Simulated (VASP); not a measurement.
# Settings for GaN: energy along a vibration (SMASS = -2)

GaN, Fm-3m (no. 225), atoms displaced along the mode, 2 atoms in the cell. PBE, energy along a line of displacements; PAW potentials Ga, N (PBE set). VASP 6.6.1.

Wanted: harmonic frequency within 1 %.

Space group without the displacement: Fm-3m (no. 225); Mode: optical mode at Gamma along [111].

POSCAR of the starting run:
```
GaN
1.0
    0.0000000000      2.1352350000      2.1352350000
    2.1352350000      0.0000000000      2.1352350000
    2.1352350000      2.1352350000      0.0000000000
Ga N
1 1
Direct
   -0.0018093297     -0.0018093297     -0.0018093297
    0.5090063466      0.5090063466      0.5090063466

    0.0019316721   0.0019316721   0.0019316721
   -0.0096153333  -0.0096153333  -0.0096153333
```

The series start from k mesh: 6 × 6 × 6; Cutoff (eV): 520; Step along the mode (Å): 0.02; Extrapolation between steps (IWAVPR): 11. Each series keeps the choices made before it, and each single choice may use up half of a tolerance.

## k mesh

| k mesh | Harmonic frequency (THz) | Time (s) |
|---|---|---|
| 3 × 3 × 3 | 7.183 | 19 |
| 4 × 4 × 4 | 7.759 | 22 |
| 5 × 5 × 5 | 8.04 | 27 |
| 6 × 6 × 6 | 8.145 | 36 |
| 8 × 8 × 8 | 8.196 | 62 |
| 10 × 10 × 10 (reference) | 8.205 | 110 |

## Cutoff (eV)

| Cutoff (eV) | Harmonic frequency (THz) | Time (s) |
|---|---|---|
| 280 | 8.624 | 24 |
| 340 | 8.293 | 45 |
| 400 | 8.172 | 54 |
| 460 | 8.189 | 62 |
| 520 | 8.196 | 62 |
| 600 (reference) | 8.191 | 66 |

## Extrapolation between steps (IWAVPR)

| Extrapolation between steps (IWAVPR) | Harmonic frequency (THz) | Time (s) |
|---|---|---|
| 11 | 8.199 | 65 |
| 12 | 8.199 | 53 |
| 0 | 8.199 | 85 |

## Question

The rows run from the loosest to the tightest (no order: extrapolation between steps). For each series: choose the loosest value from which every tighter one stays within half of the tolerance; where there is no order, keep the first row unless others stay within half of the tolerance and take at least 30 % less time, and then take the fastest.

## Answer

- k mesh: 8 × 8 × 8
- Cutoff (eV): 400
- Extrapolation between steps (IWAVPR): 11

Also changed on the way, by series that aren't shown: Step along the mode (Å): 0.08.

## All choices together

| Input | Harmonic frequency (THz) | Time (s) |
|---|---|---|
| defaults on a coarse mesh (naive) | 7.932 | 3.3 |
| chosen settings | 8.199 | 65 |
| reference settings throughout | 8.193 | 105 |

The tolerance is met.

## The input

INCAR:
```
GGA = PE
PREC = Accurate
ENCUT = 400
EDIFF = 1E-7
ALGO = Normal
LREAL = False
LASPH = True
ISMEAR = 0
SIGMA = 0.03
ISYM = 0
LWAVE = False
LCHARG = False
IBRION = 0
SMASS = -2
POTIM = 1
NSW = 9
NELMIN = 4
IWAVPR = 11
KPAR = 2
```

KPOINTS:
```
Automatic mesh
0
Gamma
  8 8 8
  0 0 0
```

POSCAR:
```
GaN
1.0
    0.0000000000      2.1352350000      2.1352350000
    2.1352350000      0.0000000000      2.1352350000
    2.1352350000      2.1352350000      0.0000000000
Ga N
1 1
Direct
   -0.0072373190     -0.0072373190     -0.0072373190
    0.5360253866      0.5360253866      0.5360253866

    0.0077266884   0.0077266884   0.0077266884
   -0.0384613332  -0.0384613332  -0.0384613332
```

Commands:
```
cat potpaw_PBE.64/Ga/POTCAR potpaw_PBE.64/N/POTCAR > POTCAR
mpirun -np 2 vasp_std > vasp.out
```

The chosen input took VASP 6.6.1 65 s on 2 cores (Intel Xeon Platinum 8259CL @ 2.50GHz (Skylake/Cascade Lake)), a shared host.

## An input that fails: electronic threshold far too loose

It runs to its end, but against the unchanged starting input it is off by 64 % in the harmonic frequency.

Changes against the starting input:
```
- EDIFF = 1e-07
- NELMIN = 4
+ EDIFF = 0.1
```
